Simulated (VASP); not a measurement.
# Co3W (Pm-3m) in VASP: single point with PBEsol

Aim: the single point of Co3W with PBEsol.

All numbers are computed with VASP 6.6.1; they aren't measurements. Logs are shortened: lines on timing, memory, paths and dates and some standing lists are left out, and cuts for length are marked.

## 1. The structure

Symmetry: Pm-3m, No. 221, cubic system. Conventional cell: a = 3.567 Å, b = 3.567 Å, c = 3.567 Å, α = 90.00°, β = 90.00°, γ = 90.00°. Around Co (site symmetry 4/mmm) lie 8 Co at 2.52 Å and 4 W at 2.52 Å. W (site symmetry m-3m) is surrounded by 12 Co at 2.52 Å.

The cell comes from a database or a generator and needn't be the stable form of this composition.

## 2. Single point, PBEsol, collinear spin, typed start

Input file INCAR:

```
SYSTEM = Co3W
PREC = Accurate
ENCUT = 520
EDIFF = 1E-6
ISMEAR = 0
SIGMA = 0.1
LREAL = .FALSE.
LASPH = .TRUE.
NELM = 150
ALGO = Fast
ISIF = 2
LWAVE = .FALSE.
LCHARG = .FALSE.
ISPIN = 2
MAGMOM = -0.32 -0.32 -0.32 0
LORBIT = 11
LMAXMIX = 4
GGA = PS
NBANDS = 32
```

Input file KPOINTS:

```
Automatic mesh
0
G
  12 12 12
  0 0 0
```

Input file POSCAR:

```
Co3W
1.0
    3.5668730067      0.0000000000      0.0000000000
    0.0000000000      3.5668730067      0.0000000000
    0.0000000000      0.0000000000      3.5668730067
Co W
3 1
Direct
    0.5000000000      0.5000000000      0.0000000000
    0.5000000000      0.0000000000      0.5000000000
    0.0000000000      0.5000000000      0.5000000000
    0.0000000000      0.0000000000      0.0000000000
```

Potentials or basis: VASP PAW PBE potentials, release 64 (Co, W_sv).

Command:

```sh
> cat potpaw_PBE.64/Co/POTCAR potpaw_PBE.64/W_sv/POTCAR > POTCAR
> mpirun -np 1 vasp_std > vasp.out
```

OUTCAR:

```text
SYSTEM = Co3W
   PREC = Accurate
   ENCUT = 520
   EDIFF = 1E-6
   ISMEAR = 0
   LREAL = .FALSE.
   LASPH = .TRUE.
   NELM = 150
   ISIF = 2
   ISPIN = 2
   LORBIT = 11
   GGA = PS

 ion  position               nearest neighbor table
   1  0.500  0.500  0.000-   2 2.52   3 2.52   4 2.52   2 2.52   3 2.52   2 2.52   4 2.52   2 2.52
                             3 2.52   4 2.52   3 2.52   4 2.52
   2  0.500  0.000  0.500-   1 2.52   3 2.52   4 2.52   1 2.52   4 2.52   1 2.52   3 2.52   1 2.52
                             3 2.52   4 2.52   4 2.52   3 2.52
   3  0.000  0.500  0.500-   1 2.52   2 2.52   4 2.52   1 2.52   4 2.52   2 2.52   4 2.52   4 2.52
                             1 2.52   2 2.52   1 2.52   2 2.52
   4  0.000  0.000  0.000-   1 2.52   2 2.52   3 2.52   2 2.52   3 2.52   1 2.52   3 2.52   3 2.52
                             1 2.52   2 2.52   2 2.52   1 2.52

  LATTYP: Found a simple cubic cell.
 ALAT       =     3.5668730067

  Lattice vectors:

 A1 = (   3.5668730067,   0.0000000000,   0.0000000000)
 A2 = (   0.0000000000,   3.5668730067,   0.0000000000)
 A3 = (   0.0000000000,   0.0000000000,   3.5668730067)

Analysis of symmetry for initial positions (statically):
=====================================================================
 Subroutine PRICEL returns:
 Original cell was already a primitive cell.

 Routine SETGRP: Setting up the symmetry group for a
 simple cubic supercell.

 Subroutine GETGRP returns: Found 48 space group operations
 (whereof 48 operations were pure point group operations)
 out of a pool of 48 trial point group operations.

The static configuration has the point symmetry O_h .

Analysis of symmetry for dynamics (positions and initial velocities):
=====================================================================
 Subroutine PRICEL returns:
 Original cell was already a primitive cell.

 Routine SETGRP: Setting up the symmetry group for a
 simple cubic supercell.

 Subroutine GETGRP returns: Found 48 space group operations
 (whereof 48 operations were pure point group operations)
 out of a pool of 48 trial point group operations.

The dynamic configuration has the point symmetry O_h .

Analysis of structural, dynamic, and magnetic symmetry:
=====================================================================
 Subroutine PRICEL returns:
 Original cell was already a primitive cell.

 Routine SETGRP: Setting up the symmetry group for a
 simple cubic supercell.

 Subroutine GETGRP returns: Found 48 space group operations
 (whereof 48 operations were pure point group operations)
 out of a pool of 48 trial point group operations.

The overall configuration has the point symmetry O_h .

 Subroutine INISYM returns: Found 48 space group operations
 (whereof 48 operations are pure point group operations),
 and found     1 'primitive' translations

----------------------------------------------------------------------------------------

                                     Primitive cell

  volume of cell :      45.3798

  direct lattice vectors                    reciprocal lattice vectors
     3.566873007  0.000000000  0.000000000     0.280357612  0.000000000  0.000000000
     0.000000000  3.566873007  0.000000000     0.000000000  0.280357612  0.000000000
     0.000000000  0.000000000  3.566873007     0.000000000  0.000000000  0.280357612

  length of vectors
     3.566873007  3.566873007  3.566873007     0.280357612  0.280357612  0.280357612

  position of ions in fractional coordinates (direct lattice)
     0.500000000  0.500000000  0.000000000
     0.500000000  0.000000000  0.500000000
     0.000000000  0.500000000  0.500000000
     0.000000000  0.000000000  0.000000000

  ion indices of the primitive-cell ions
   primitive index   ion index
                 1           1
                 2           2
                 3           3
                 4           4

----------------------------------------------------------------------------------------

 KPOINTS: Automatic mesh

Automatic generation of k-mesh.
 Grid dimensions read from file:
 generate k-points for:   12   12   12

 Generating k-lattice:

  Cartesian coordinates                     Fractional coordinates (reciprocal lattice)
     0.023363134  0.000000000  0.000000000     0.083333333  0.000000000  0.000000000
     0.000000000  0.023363134  0.000000000     0.000000000  0.083333333  0.000000000
     0.000000000  0.000000000  0.023363134     0.000000000  0.000000000  0.083333333

  Length of vectors
     0.023363134  0.023363134  0.023363134

  Shift w.r.t. Gamma in fractional coordinates (k-lattice)
     0.000000000  0.000000000  0.000000000

 Subroutine IBZKPT returns following result:
 ===========================================

 Found     84 irreducible k-points:

 Following reciprocal coordinates:
            Coordinates               Weight
  0.000000  0.000000  0.000000      1.000000
  0.083333  0.000000  0.000000      6.000000
  0.166667  0.000000  0.000000      6.000000
  0.250000  0.000000  0.000000      6.000000
  0.333333  0.000000  0.000000      6.000000
  0.416667  0.000000  0.000000      6.000000
[... 16 lines left out ...]
  0.333333  0.333333  0.000000     12.000000
  0.416667  0.333333  0.000000     24.000000
 [... further k-points ...]
   k-points           NKPTS =     84   k-points in BZ     NKDIM =     84   number of bands    NBANDS=     32
   number of dos      NEDOS =    301   number of ions     NIONS =      4
   total plane-waves  NPLWV =  21952
   dimension x,y,z NGX =    28 NGY =   28 NGZ =   28
   dimension x,y,z NGXF=    56 NGYF=   56 NGZF=   56
   ions per type =               3   1
   NGX,Y,Z   is equivalent  to a cutoff of  13.05, 13.05, 13.05 a.u.
   NGXF,Y,Z  is equivalent  to a cutoff of  26.10, 26.10, 26.10 a.u.
 SYSTEM =  Co3W
   PREC   = accura    normal or accurate (medium, high low for compatibility)
   ISTART =      0    job   : 0-new  1-cont  2-samecut
   ICHARG =      2    charge: 1-file 2-atom 10-const
   ISPIN  =      2    spin polarized calculation?
   LNONCOLLINEAR =      F non collinear calculations
   LSORBIT =      F    spin-orbit coupling
   LASPH  =      T    aspherical Exc in radial PAW
   ENCUT  =  520.0 eV  38.22 Ry    6.18 a.u.   6.63  6.63  6.63*2*pi/ulx,y,z
   NELM   =    150;   NELMIN=  2; NELMDL= -5     # of ELM steps
   EDIFF  = 0.1E-05   stopping-criterion for ELM
   LREAL  =      F    real-space projection
   EDIFFG = 0.1E-04   stopping-criterion for IOM
   NSW    =      0    number of steps for IOM
   IBRION =     -1    ionic relax: 0-MD 1-quasi-New 2-CG
   NFREE  =      0    steps in history (QN), initial steepest desc. (CG)
   ISIF   =      2    stress and relaxation
   ISYM   =      2    0-nonsym 1-usesym 2-fastsym
   POTIM  = 0.5000    time-step for ionic-motion
   TEBEG  =    0.0;   TEEND  =   0.0 temperature during run
   PSTRESS=    0.0 pullay stress
   NELECT =      41.0000    total number of electrons
   NUPDOWN=      -1.0000    fix difference up-down
   EMIN   =  10.00;   EMAX   =-10.00  energy-range for DOS
   EFERMI =   0.00;   METHOD = LEGACY
   ISMEAR =     0;   SIGMA  =   0.10  broadening in eV -4-tet -1-fermi 0-gaus
   EFERMI_NEDOS =   21; number of points for ismear=-14 and -15
   IALGO  =     68    algorithm
   IMIX   =      4    mixing-type and parameters
     AMIX     =   0.40;   BMIX     =  1.00
     AMIX_MAG =   1.60;   BMIX_MAG =  1.00
  volume/ion in A,a.u.               =      11.34        76.56
  Fermi-wavevector in a.u.,A,eV,Ry     =   1.582639  2.990754 34.079131  2.504746
  Thomas-Fermi vector in A             =   2.682531
   LORBIT       =     11    0 simple, 1 ext, 2 COOP (PROOUT), +10 PAW based schemes
   GGA     = PS    functional components
   LHFCALC =     F    Hartree Fock is set to
   AEXX    =    0.0000 exact exchange contribution
   IVDW    =     0    specifies the selected vdW correction
   LEPSILON=     F    determine dielectric tensor
   LRPA    =     F    only Hartree local field effects (RPA)
 spin polarized calculation
 RMM-DIIS sequential band-by-band and
 Gauss-broadening in eV      SIGMA  =   0.10
  energy-cutoff  :      520.00
  volume of cell :       45.38
 maximum number of plane-waves:      1240
 NGX is ok and might be reduce to    28
   NGX = 13   NGY = 13   NGZ = 13

 number of electron      41.0000030 magnetization      -0.0006313

 Free energy of the ion-electron system (eV)
  ---------------------------------------------------
  ext. energy  EPLUGINS =         0.00000000
  ---------------------------------------------------
  free energy    TOTEN  =       -37.39020624 eV

  energy without entropy =      -37.36754267  energy(sigma->0) =      -37.37887445

 E-fermi :  11.3979     XC(G=0): -14.0281

 val. band max:       11.3962955985   @ k =   0.5000   0.0000   0.0000
 cond. band min:      11.4019609536   @ k =   0.0833   0.0833   0.0000
 fundamental gap:      0.0056653550
 Fermi energy:        11.3979050041

 spin component 1

 k-point     1 :       0.0000    0.0000    0.0000
  band No.  band energies     occupation
      1     -63.0327      1.00000
      2     -27.2231      1.00000
      3     -27.2231      1.00000
      4     -27.2231      1.00000
      5       1.8534      1.00000
      6       5.4096      1.00000
[... 24 lines left out ...]
     31      23.7820      0.00000
     32      23.7820      0.00000

 k-point     2 :       0.0833    0.0000    0.0000
  band No.  band energies     occupation
      1     -63.0325      1.00000
      2     -27.2283      1.00000
      3     -27.2234      1.00000
      4     -27.2234      1.00000
      5       1.9578      1.00000
      6       5.4696      1.00000
[... 24 lines left out ...]
     31      23.9142      0.00000
     32      23.9142      0.00000
[... 733 lines left out ...]
     31      23.7994      0.00000
     32      24.5707      0.00000

 k-point    24 :       0.4167    0.3333    0.0000
  band No.  band energies     occupation
      1     -63.0295      1.00000
      2     -27.2859      1.00000
      3     -27.2720      1.00000
      4     -27.2282      1.00000
      5       5.3094      1.00000
      6       6.4302      1.00000
[... 24 lines left out ...]
     31      23.8731      0.00000
     32      24.0784      0.00000

 [... further k-points ...]

 spin component 2

 k-point     1 :       0.0000    0.0000    0.0000
  band No.  band energies     occupation
      1     -63.0327      1.00000
      2     -27.2232      1.00000
      3     -27.2232      1.00000
      4     -27.2232      1.00000
      5       1.8533      1.00000
      6       5.4095      1.00000
[... 24 lines left out ...]
     31      23.7819      0.00000
     32      23.7819      0.00000

 k-point     2 :       0.0833    0.0000    0.0000
  band No.  band energies     occupation
      1     -63.0325      1.00000
      2     -27.2284      1.00000
      3     -27.2234      1.00000
      4     -27.2234      1.00000
      5       1.9577      1.00000
      6       5.4695      1.00000
[... 24 lines left out ...]
     31      23.9141      0.00000
     32      23.9141      0.00000
[... 733 lines left out ...]
     31      23.7993      0.00000
     32      24.5706      0.00000

 k-point    24 :       0.4167    0.3333    0.0000
  band No.  band energies     occupation
      1     -63.0295      1.00000
      2     -27.2859      1.00000
      3     -27.2721      1.00000
      4     -27.2282      1.00000
      5       5.3093      1.00000
      6       6.4302      1.00000
[... 24 lines left out ...]
     31      23.8730      0.00000
     32      24.0783      0.00000

 [... further k-points ...]
[... 5 lines left out ...]
  --------------------------------------------------------------------------------------
  -------------------------------------------------------------------------------------
  Total       -1.3200469     -1.3200469     -1.3200469     -0.0000000     -0.0000000      0.0000000
  in kB      -46.6054805    -46.6054805    -46.6054805     -0.0000000     -0.0000000      0.0000000
  external PRESSURE =     -46.6054805 kB  Pullay stress =       0.0000000 kB

 VOLUME and BASIS-vectors are now :
 -----------------------------------------------------------------------------
  energy-cutoff  :      520.00
  volume of cell :       45.38
      direct lattice vectors                 reciprocal lattice vectors
     3.566873007  0.000000000  0.000000000     0.280357612  0.000000000  0.000000000
     0.000000000  3.566873007  0.000000000     0.000000000  0.280357612  0.000000000
     0.000000000  0.000000000  3.566873007     0.000000000  0.000000000  0.280357612

 POSITION                                       TOTAL-FORCE (eV/Angst)
 -----------------------------------------------------------------------------------
      1.78344      1.78344      0.00000         0.000000      0.000000      0.000000
      1.78344      0.00000      1.78344         0.000000      0.000000      0.000000
      0.00000      1.78344      1.78344         0.000000      0.000000      0.000000
      0.00000      0.00000      0.00000         0.000000      0.000000      0.000000
 -----------------------------------------------------------------------------------
    total drift:                                0.000000      0.000000      0.000000

  FREE ENERGIE OF THE ION-ELECTRON SYSTEM (eV)
  ---------------------------------------------------
  free  energy   TOTEN  =       -37.3902062356 eV

  energy  without entropy=      -37.3675426659  energy(sigma->0) =      -37.37887445

 total charge

# of ion       s       p       d       tot
------------------------------------------
    1        0.516   0.604   7.376   8.496
    2        0.516   0.604   7.376   8.496
    3        0.516   0.604   7.376   8.496
    4        2.451   6.339   3.293  12.083
--------------------------------------------------
tot          3.998   8.150  25.422  37.570

 magnetization (x)

# of ion       s       p       d       tot
------------------------------------------
    1        0.000   0.000  -0.000  -0.000
    2        0.000   0.000  -0.000  -0.000
    3        0.000   0.000  -0.000  -0.000
    4        0.000   0.000   0.000   0.000
--------------------------------------------------
tot          0.000   0.000  -0.000  -0.000
```

Run time: 14 min. Hardware: 1 thread of AMD EPYC 7R43 (Zen 3), shared host; peak memory 0.26 GiB.

What came out:

| Property | Result |
| --- | --- |
| Free energy | -37.3902 eV |
| Pressure | -4.7 GPa |
| Band gap on the k mesh | none (metal or under the smearing width) |
| Net moment | 0.00 μB per cell |
| Valence electrons inside the program's atomic spheres | Co 8.50; W 12.08 |

Levels at points of the mesh, in eV from the Fermi level:
Spin up:
| k point | band 18 | band 19 | band 20 | band 21 | band 22 | band 23 | band 24 | band 25 |
| --- | --- | --- | --- | --- | --- | --- | --- | --- |
| (0.00, 0.00, 0.00) | 0.34 | 0.34 | 0.34 | 1.91 | 1.91 | 2.73 | 2.73 | 2.73 |
| (0.50, 0.00, 0.00) | -1.07 | -1.02 | -0.29 | 0.00 | 0.00 | 0.34 | 1.06 | 1.20 |
| (0.50, 0.50, 0.00) | -1.19 | -1.19 | -1.00 | -0.72 | 0.64 | 0.64 | 1.04 | 1.74 |
| (0.50, 0.50, 0.50) | 0.09 | 0.09 | 0.09 | 0.18 | 0.18 | 0.18 | 1.59 | 1.59 |
Spin down:
| k point | band 17 | band 18 | band 19 | band 20 | band 21 | band 22 | band 23 | band 24 | band 25 | band 26 |
| --- | --- | --- | --- | --- | --- | --- | --- | --- | --- | --- |
| (0.00, 0.00, 0.00) | -0.01 | 0.34 | 0.34 | 0.34 | 1.91 | 1.91 | 2.73 | 2.73 | 2.73 | 3.29 |
| (0.50, 0.00, 0.00) | -1.07 | -1.07 | -1.02 | -0.29 | 0.00 | 0.00 | 0.34 | 1.06 | 1.20 | 3.12 |
| (0.50, 0.50, 0.00) | -1.39 | -1.19 | -1.19 | -1.00 | -0.72 | 0.64 | 0.64 | 1.04 | 1.74 | 1.74 |
| (0.50, 0.50, 0.50) | -0.52 | 0.09 | 0.09 | 0.09 | 0.18 | 0.18 | 0.18 | 1.59 | 1.59 | 1.59 |

Caveat: the PAW data sets were made with another functional, which shifts forces and pressure a little. The run has no spin-orbit coupling, so splittings on W are missing.
